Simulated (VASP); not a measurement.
# ZnPt3 (Pm-3m) in VASP: notebook, part 3 of 3

VASP 6.6.1.

## Step 4: Single point, PBEsol

Input file INCAR:

```
  PREC = Accurate
  ENCUT = 520
  EDIFF = 1E-6
  ISMEAR = 0
  SIGMA = 0.15
  LREAL = F
  LASPH = T
  NELM = 100
  ALGO = Normal
  ISIF = 2
  LWAVE = F
  LCHARG = F
  GGA = PS
  NBANDS = 29
```

Input file KPOINTS:

```
Automatic mesh
0
Gamma
  10 10 10
```

Input file POSCAR:

```
ZnPt3
1.0
    3.8746197107      0.0000000000      0.0000000000
    0.0000000000      3.8746197107      0.0000000000
    0.0000000000      0.0000000000      3.8746197107
Zn Pt
1 3
Direct
    0.0000000000      0.0000000000      0.0000000000
    0.0000000000      0.5000000000      0.5000000000
    0.5000000000      0.0000000000      0.5000000000
    0.5000000000      0.5000000000      0.0000000000
```

Potentials or basis: VASP PAW PBE potentials, release 64 (Zn, Pt).

Started as:

```sh
$ cat potpaw_PBE.64/Zn/POTCAR potpaw_PBE.64/Pt/POTCAR > POTCAR
$ mpirun -np 1 vasp_std > vasp.out
```

OUTCAR:

```text
PREC = Accurate
   ENCUT = 520
   EDIFF = 1E-6
   ISMEAR = 0
   LREAL = F
   LASPH = T
   NELM = 100
   ISIF = 2
   GGA = PS

 ion  position               nearest neighbor table
   1  0.000  0.000  0.000-   2 2.74   3 2.74   4 2.74   2 2.74   3 2.74   2 2.74   4 2.74   2 2.74
                             3 2.74   4 2.74   3 2.74   4 2.74
   2  0.000  0.500  0.500-   1 2.74   3 2.74   4 2.74   1 2.74   4 2.74   1 2.74   3 2.74   1 2.74
                             3 2.74   4 2.74   4 2.74   3 2.74
   3  0.500  0.000  0.500-   1 2.74   2 2.74   4 2.74   1 2.74   4 2.74   2 2.74   4 2.74   4 2.74
                             1 2.74   2 2.74   1 2.74   2 2.74
   4  0.500  0.500  0.000-   1 2.74   2 2.74   3 2.74   2 2.74   3 2.74   1 2.74   3 2.74   3 2.74
                             1 2.74   2 2.74   2 2.74   1 2.74

  LATTYP: Found a simple cubic cell.
 ALAT       =     3.8746197107

  Lattice vectors:

 A1 = (   3.8746197107,   0.0000000000,   0.0000000000)
 A2 = (   0.0000000000,   3.8746197107,   0.0000000000)
 A3 = (   0.0000000000,   0.0000000000,   3.8746197107)

Analysis of symmetry for initial positions (statically):
=====================================================================
 Subroutine PRICEL returns:
 Original cell was already a primitive cell.

 Routine SETGRP: Setting up the symmetry group for a
 simple cubic supercell.

 Subroutine GETGRP returns: Found 48 space group operations
 (whereof 48 operations were pure point group operations)
 out of a pool of 48 trial point group operations.

The static configuration has the point symmetry O_h .

Analysis of symmetry for dynamics (positions and initial velocities):
=====================================================================
 Subroutine PRICEL returns:
 Original cell was already a primitive cell.

 Routine SETGRP: Setting up the symmetry group for a
 simple cubic supercell.

 Subroutine GETGRP returns: Found 48 space group operations
 (whereof 48 operations were pure point group operations)
 out of a pool of 48 trial point group operations.

The dynamic configuration has the point symmetry O_h .

 Subroutine INISYM returns: Found 48 space group operations
 (whereof 48 operations are pure point group operations),
 and found     1 'primitive' translations

----------------------------------------------------------------------------------------

                                     Primitive cell

  volume of cell :      58.1684

  direct lattice vectors                    reciprocal lattice vectors
     3.874619711  0.000000000  0.000000000     0.258089845  0.000000000  0.000000000
     0.000000000  3.874619711  0.000000000     0.000000000  0.258089845  0.000000000
     0.000000000  0.000000000  3.874619711     0.000000000  0.000000000  0.258089845

  length of vectors
     3.874619711  3.874619711  3.874619711     0.258089845  0.258089845  0.258089845

  position of ions in fractional coordinates (direct lattice)
     0.000000000  0.000000000  0.000000000
     0.000000000  0.500000000  0.500000000
     0.500000000  0.000000000  0.500000000
     0.500000000  0.500000000  0.000000000

  ion indices of the primitive-cell ions
   primitive index   ion index
                 1           1
                 2           2
                 3           3
                 4           4

----------------------------------------------------------------------------------------

 KPOINTS: Automatic mesh

Automatic generation of k-mesh.
 Grid dimensions read from file:
 generate k-points for:   10   10   10

 Generating k-lattice:

  Cartesian coordinates                     Fractional coordinates (reciprocal lattice)
     0.025808984  0.000000000  0.000000000     0.100000000  0.000000000  0.000000000
     0.000000000  0.025808984  0.000000000     0.000000000  0.100000000  0.000000000
     0.000000000  0.000000000  0.025808984     0.000000000  0.000000000  0.100000000

  Length of vectors
     0.025808984  0.025808984  0.025808984

  Shift w.r.t. Gamma in fractional coordinates (k-lattice)
     0.000000000  0.000000000  0.000000000

 Subroutine IBZKPT returns following result:
 ===========================================

 Found     56 irreducible k-points:

 Following reciprocal coordinates:
            Coordinates               Weight
  0.000000  0.000000  0.000000      1.000000
  0.100000  0.000000  0.000000      6.000000
  0.200000  0.000000  0.000000      6.000000
  0.300000  0.000000  0.000000      6.000000
  0.400000  0.000000  0.000000      6.000000
  0.500000  0.000000  0.000000      3.000000
[... 16 lines left out ...]
  0.200000  0.100000  0.100000     24.000000
  0.300000  0.100000  0.100000     24.000000
 [... further k-points ...]
   k-points           NKPTS =     56   k-points in BZ     NKDIM =     56   number of bands    NBANDS=     29
   number of dos      NEDOS =    301   number of ions     NIONS =      4
   total plane-waves  NPLWV =  27000
   dimension x,y,z NGX =    30 NGY =   30 NGZ =   30
   dimension x,y,z NGXF=    60 NGYF=   60 NGZF=   60
   ions per type =               1   3
   NGX,Y,Z   is equivalent  to a cutoff of  12.87, 12.87, 12.87 a.u.
   NGXF,Y,Z  is equivalent  to a cutoff of  25.74, 25.74, 25.74 a.u.
 SYSTEM =  unknown system
   PREC   = accura    normal or accurate (medium, high low for compatibility)
   ISTART =      0    job   : 0-new  1-cont  2-samecut
   ICHARG =      2    charge: 1-file 2-atom 10-const
   ISPIN  =      1    spin polarized calculation?
   LNONCOLLINEAR =      F non collinear calculations
   LSORBIT =      F    spin-orbit coupling
   LASPH  =      T    aspherical Exc in radial PAW
   ENCUT  =  520.0 eV  38.22 Ry    6.18 a.u.   7.20  7.20  7.20*2*pi/ulx,y,z
   NELM   =    100;   NELMIN=  2; NELMDL= -5     # of ELM steps
   EDIFF  = 0.1E-05   stopping-criterion for ELM
   LREAL  =      F    real-space projection
   EDIFFG = 0.1E-04   stopping-criterion for IOM
   NSW    =      0    number of steps for IOM
   IBRION =     -1    ionic relax: 0-MD 1-quasi-New 2-CG
   NFREE  =      0    steps in history (QN), initial steepest desc. (CG)
   ISIF   =      2    stress and relaxation
   ISYM   =      2    0-nonsym 1-usesym 2-fastsym
   POTIM  = 0.5000    time-step for ionic-motion
   TEBEG  =    0.0;   TEEND  =   0.0 temperature during run
   PSTRESS=    0.0 pullay stress
   NELECT =      42.0000    total number of electrons
   NUPDOWN=      -1.0000    fix difference up-down
   EMIN   =  10.00;   EMAX   =-10.00  energy-range for DOS
   EFERMI =   0.00;   METHOD = LEGACY
   ISMEAR =     0;   SIGMA  =   0.15  broadening in eV -4-tet -1-fermi 0-gaus
   EFERMI_NEDOS =   21; number of points for ismear=-14 and -15
   IALGO  =     38    algorithm
   IMIX   =      4    mixing-type and parameters
     AMIX     =   0.40;   BMIX     =  1.00
     AMIX_MAG =   1.60;   BMIX_MAG =  1.00
  volume/ion in A,a.u.               =      14.54        98.13
  Fermi-wavevector in a.u.,A,eV,Ry     =   1.468686  2.775413 29.348276  2.157037
  Thomas-Fermi vector in A             =   2.584154
   LORBIT       =      0    0 simple, 1 ext, 2 COOP (PROOUT), +10 PAW based schemes
   GGA     = PS    functional components
   LHFCALC =     F    Hartree Fock is set to
   AEXX    =    0.0000 exact exchange contribution
   IVDW    =     0    specifies the selected vdW correction
   LEPSILON=     F    determine dielectric tensor
   LRPA    =     F    only Hartree local field effects (RPA)
 non-spin polarized calculation
 Gauss-broadening in eV      SIGMA  =   0.15
  energy-cutoff  :      520.00
  volume of cell :       58.17
 maximum number of plane-waves:      1596
 NGX is ok and might be reduce to    30
   NGX = 15   NGY = 15   NGZ = 15

 number of electron      41.9999957 magnetization

 Free energy of the ion-electron system (eV)
  ---------------------------------------------------
  ext. energy  EPLUGINS =         0.00000000
  ---------------------------------------------------
  free energy    TOTEN  =       -23.77353250 eV

  energy without entropy =      -23.73187794  energy(sigma->0) =      -23.75270522

 E-fermi :   9.2830     XC(G=0): -13.3841

 val. band max:        9.2706992823   @ k =   0.4000   0.4000   0.2000
 cond. band min:       9.2878697579   @ k =   0.3000   0.2000   0.0000
 fundamental gap:      0.0171704756
 Fermi energy:         9.2829645882

 k-point     1 :       0.0000    0.0000    0.0000
  band No.  band energies     occupation
      1      -1.0671      2.00000
      2       1.7801      2.00000
      3       1.7801      2.00000
      4       2.0136      2.00000
      5       2.0334      2.00000
      6       2.0334      2.00000
[... 757 lines left out ...]
     28      19.0609      0.00000
     29      20.3458      0.00000

 [... further k-points ...]
[... 5 lines left out ...]
  --------------------------------------------------------------------------------------
  -------------------------------------------------------------------------------------
  Total        0.0603185      0.0603185      0.0603185     -0.0000000      0.0000000      0.0000000
  in kB        1.6613991      1.6613991      1.6613991     -0.0000000      0.0000000      0.0000000
  external PRESSURE =       1.6613991 kB  Pullay stress =       0.0000000 kB

 VOLUME and BASIS-vectors are now :
 -----------------------------------------------------------------------------
  energy-cutoff  :      520.00
  volume of cell :       58.17
      direct lattice vectors                 reciprocal lattice vectors
     3.874619711  0.000000000  0.000000000     0.258089845  0.000000000  0.000000000
     0.000000000  3.874619711  0.000000000     0.000000000  0.258089845  0.000000000
     0.000000000  0.000000000  3.874619711     0.000000000  0.000000000  0.258089845

 POSITION                                       TOTAL-FORCE (eV/Angst)
 -----------------------------------------------------------------------------------
      0.00000      0.00000      0.00000         0.000000      0.000000      0.000000
      0.00000      1.93731      1.93731         0.000000      0.000000      0.000000
      1.93731      0.00000      1.93731         0.000000      0.000000      0.000000
      1.93731      1.93731      0.00000         0.000000      0.000000      0.000000
 -----------------------------------------------------------------------------------
    total drift:                                0.000000      0.000000     -0.000000

  FREE ENERGIE OF THE ION-ELECTRON SYSTEM (eV)
  ---------------------------------------------------
  free  energy   TOTEN  =       -23.7735324964 eV

  energy  without entropy=      -23.7318779354  energy(sigma->0) =      -23.75270522
```

OSZICAR:

```text
N       E                     dE             d eps       ncg     rms          rms(c)
DAV:   1     0.313578017249E+03    0.31358E+03   -0.21035E+04  3296   0.176E+03
DAV:   2    -0.303680837996E+01   -0.31661E+03   -0.29952E+03  3373   0.384E+02
DAV:   3    -0.248429254900E+02   -0.21806E+02   -0.21037E+02  3596   0.985E+01
DAV:   4    -0.252336232019E+02   -0.39070E+00   -0.38991E+00  3676   0.131E+01
DAV:   5    -0.252394164271E+02   -0.57932E-02   -0.57929E-02  3566   0.167E+00    0.211E+01
DAV:   6    -0.239197491671E+02    0.13197E+01   -0.31737E+00  3638   0.149E+01    0.107E+01
DAV:   7    -0.237930083726E+02    0.12674E+00   -0.16592E-01  4321   0.114E+01    0.461E+00
DAV:   8    -0.237750835180E+02    0.17925E-01   -0.91033E-02  4168   0.400E+00    0.508E-01
DAV:   9    -0.237736629765E+02    0.14205E-02   -0.48751E-03  4599   0.146E+00    0.141E-01
DAV:  10    -0.237735390245E+02    0.12395E-03   -0.12018E-03  3592   0.261E-01    0.742E-02
DAV:  11    -0.237735316103E+02    0.74142E-05   -0.52347E-05  3658   0.617E-02    0.189E-02
DAV:  12    -0.237735327190E+02   -0.11087E-05   -0.40591E-06  3435   0.213E-02    0.571E-03
DAV:  13    -0.237735324964E+02    0.22265E-06   -0.55579E-07  1934   0.153E-02
   1 F= -.23773532E+02 E0= -.23752705E+02  d E =-.416546E-01
```

Wall time 32 s (1 thread of Intel Xeon 6975P-C (Granite Rapids), shared host); peak memory 0.22 GiB.

What came out:

* Free energy: -23.7735 eV
* Pressure: 0.2 GPa
* Band gap on the k mesh: zero (band 21 reaches 10.07 eV, above the bottom of band 22 at 8.82 eV)

Caveat: the PAW data sets were made with another functional, which shifts forces and pressure a little; spin-orbit coupling is left out, which moves the levels of the heavy elements.

## Step 5: Relaxation of cell and atoms, PBEsol

This run uses another cell than the first one, of 14.75 Å³/atom, 1.014 times its volume.

Input file INCAR:

```
PREC     = Accurate       # precision mode
ENCUT    = 600            # plane-wave cutoff, eV
EDIFF    = 1E-7           # SCF threshold, eV
ISMEAR   = 0              # smearing method
SIGMA    = 0.1            # smearing width, eV
LREAL    = False          # projectors in reciprocal space
LASPH    = True           # aspherical terms in the spheres
NELM     = 80             # most SCF steps
ALGO     = Fast           # electronic algorithm
ISIF     = 3              # what is computed and relaxed
LWAVE    = False          # write WAVECAR
LCHARG   = False          # write CHGCAR
GGA      = PS             # functional
IBRION   = 2              # ionic algorithm
NSW      = 100            # ionic steps
EDIFFG   = -0.005         # ionic threshold
```

Input file KPOINTS:

```
Automatic mesh
0
Gamma
  12 12 12
```

Input file POSCAR:

```
ZnPt3
1.0
    3.8930000000      0.0000000000      0.0000000000
    0.0000000000      3.8930000000      0.0000000000
    0.0000000000      0.0000000000      3.8930000000
Zn Pt
1 3
Direct
    0.0000000000      0.0000000000      0.0000000000
    0.0000000000      0.5000000000      0.5000000000
    0.5000000000      0.0000000000      0.5000000000
    0.5000000000      0.5000000000      0.0000000000
```

Started as:

```sh
$ cat potpaw_PBE.64/Zn/POTCAR potpaw_PBE.64/Pt/POTCAR > POTCAR
$ mpirun -np 1 vasp_std > vasp.out
```

Run time: 2 min. Hardware: 1 thread of Intel Xeon 6975P-C (Granite Rapids), shared host; peak memory 0.29 GiB.

It converged, with:

```
Free energy                            : -23.7631 eV
Relaxed volume                         : 14.55 Å³/atom
Relaxed cell                           : a = 3.875 Å, b = 3.875 Å, c = 3.875 Å, α = 90.00°, β = 90.00°, γ = 90.00°
Space group after relaxing (to 0.05 Å) : Pm-3m (No. 221)
Energy gained by relaxing              : 2.1 meV/atom
Ionic steps                            : 3
Pressure after relaxing                : -0.1 GPa
Band gap on the k mesh                 : zero (band 21 reaches 10.05 eV, above the bottom of band 22 at 8.84 eV)
```

Step by step:
| step | energy change (eV) | largest force (eV/Å) | pressure (GPa) | volume (Å³) |
| --- | --- | --- | --- | --- |
| 1 | 0.0000 | 0.0000 | -3.31 | 59.00 |
| 2 | 0.0347 | 0.0000 | 8.21 | 56.44 |
| 3 | -0.0085 | 0.0000 | -0.05 | 58.19 |

Final structure:
```xyz
4
Lattice="3.8751 0.0000 0.0000 0.0000 3.8751 0.0000 0.0000 0.0000 3.8751" Properties=species:S:1:pos:R:3 pbc="T T T"
Zn    0.0000    0.0000    0.0000
Pt    0.0000    1.9376    1.9376
Pt    1.9376    0.0000    1.9376
Pt    1.9376    1.9376    0.0000
```

Levels at points of the mesh, in eV from the Fermi level:
| k point | band 18 | band 19 | band 20 | band 21 | band 22 | band 23 | band 24 | band 25 |
| --- | --- | --- | --- | --- | --- | --- | --- | --- |
| (0.00, 0.00, 0.00) | 0.32 | 0.78 | 0.78 | 0.78 | 1.11 | 1.11 | 1.11 | 7.02 |
| (0.50, 0.00, 0.00) | -1.98 | -1.98 | -1.76 | -0.60 | 0.78 | 5.16 | 7.06 | 7.07 |
| (0.50, 0.50, 0.00) | -2.41 | -1.60 | -1.35 | -1.34 | 0.09 | 2.03 | 2.03 | 8.18 |
| (0.50, 0.50, 0.50) | -1.24 | -1.24 | -1.24 | -0.37 | 0.32 | 0.32 | 0.32 | 4.46 |

Caveat: the PAW data sets were made with another functional, which shifts forces and pressure a little; spin-orbit coupling is left out, which moves the levels of the heavy elements.

## Step 6: Summary

| task | cell | k mesh | cutoff (eV) | smearing | gap on the mesh (eV) | pressure (GPa) |
| --- | --- | --- | --- | --- | --- | --- |
| single point | a = 3.875 Å, 4 atoms | 12 × 12 × 12 | 520 | gaussian 0.1 eV | none | 0.0 |
| single point | a = 3.875 Å, 4 atoms | 12 × 12 × 12 | 520 | gaussian 0.15 eV | none | 0.1 |
| single point | a = 3.875 Å, 4 atoms | 10 × 10 × 10 | 520 | gaussian 0.15 eV | none | 0.2 |
| relaxation of cell and atoms | relaxed from a = 3.893 Å, 4 atoms | 12 × 12 × 12 | 600 | gaussian 0.1 eV | none | -0.1 |

Alike in all rows: level PBEsol; potentials or basis VASP PAW PBE potentials, release 64 (Zn, Pt); no spin polarisation.

Every run on the cell as given and a fine mesh finds a metal.

Caveats: the PAW data sets were made with another functional, which shifts forces and pressure a little; spin-orbit coupling is left out, which moves the levels of the heavy elements.

Absolute energies hang on the potentials; compare differences alone.
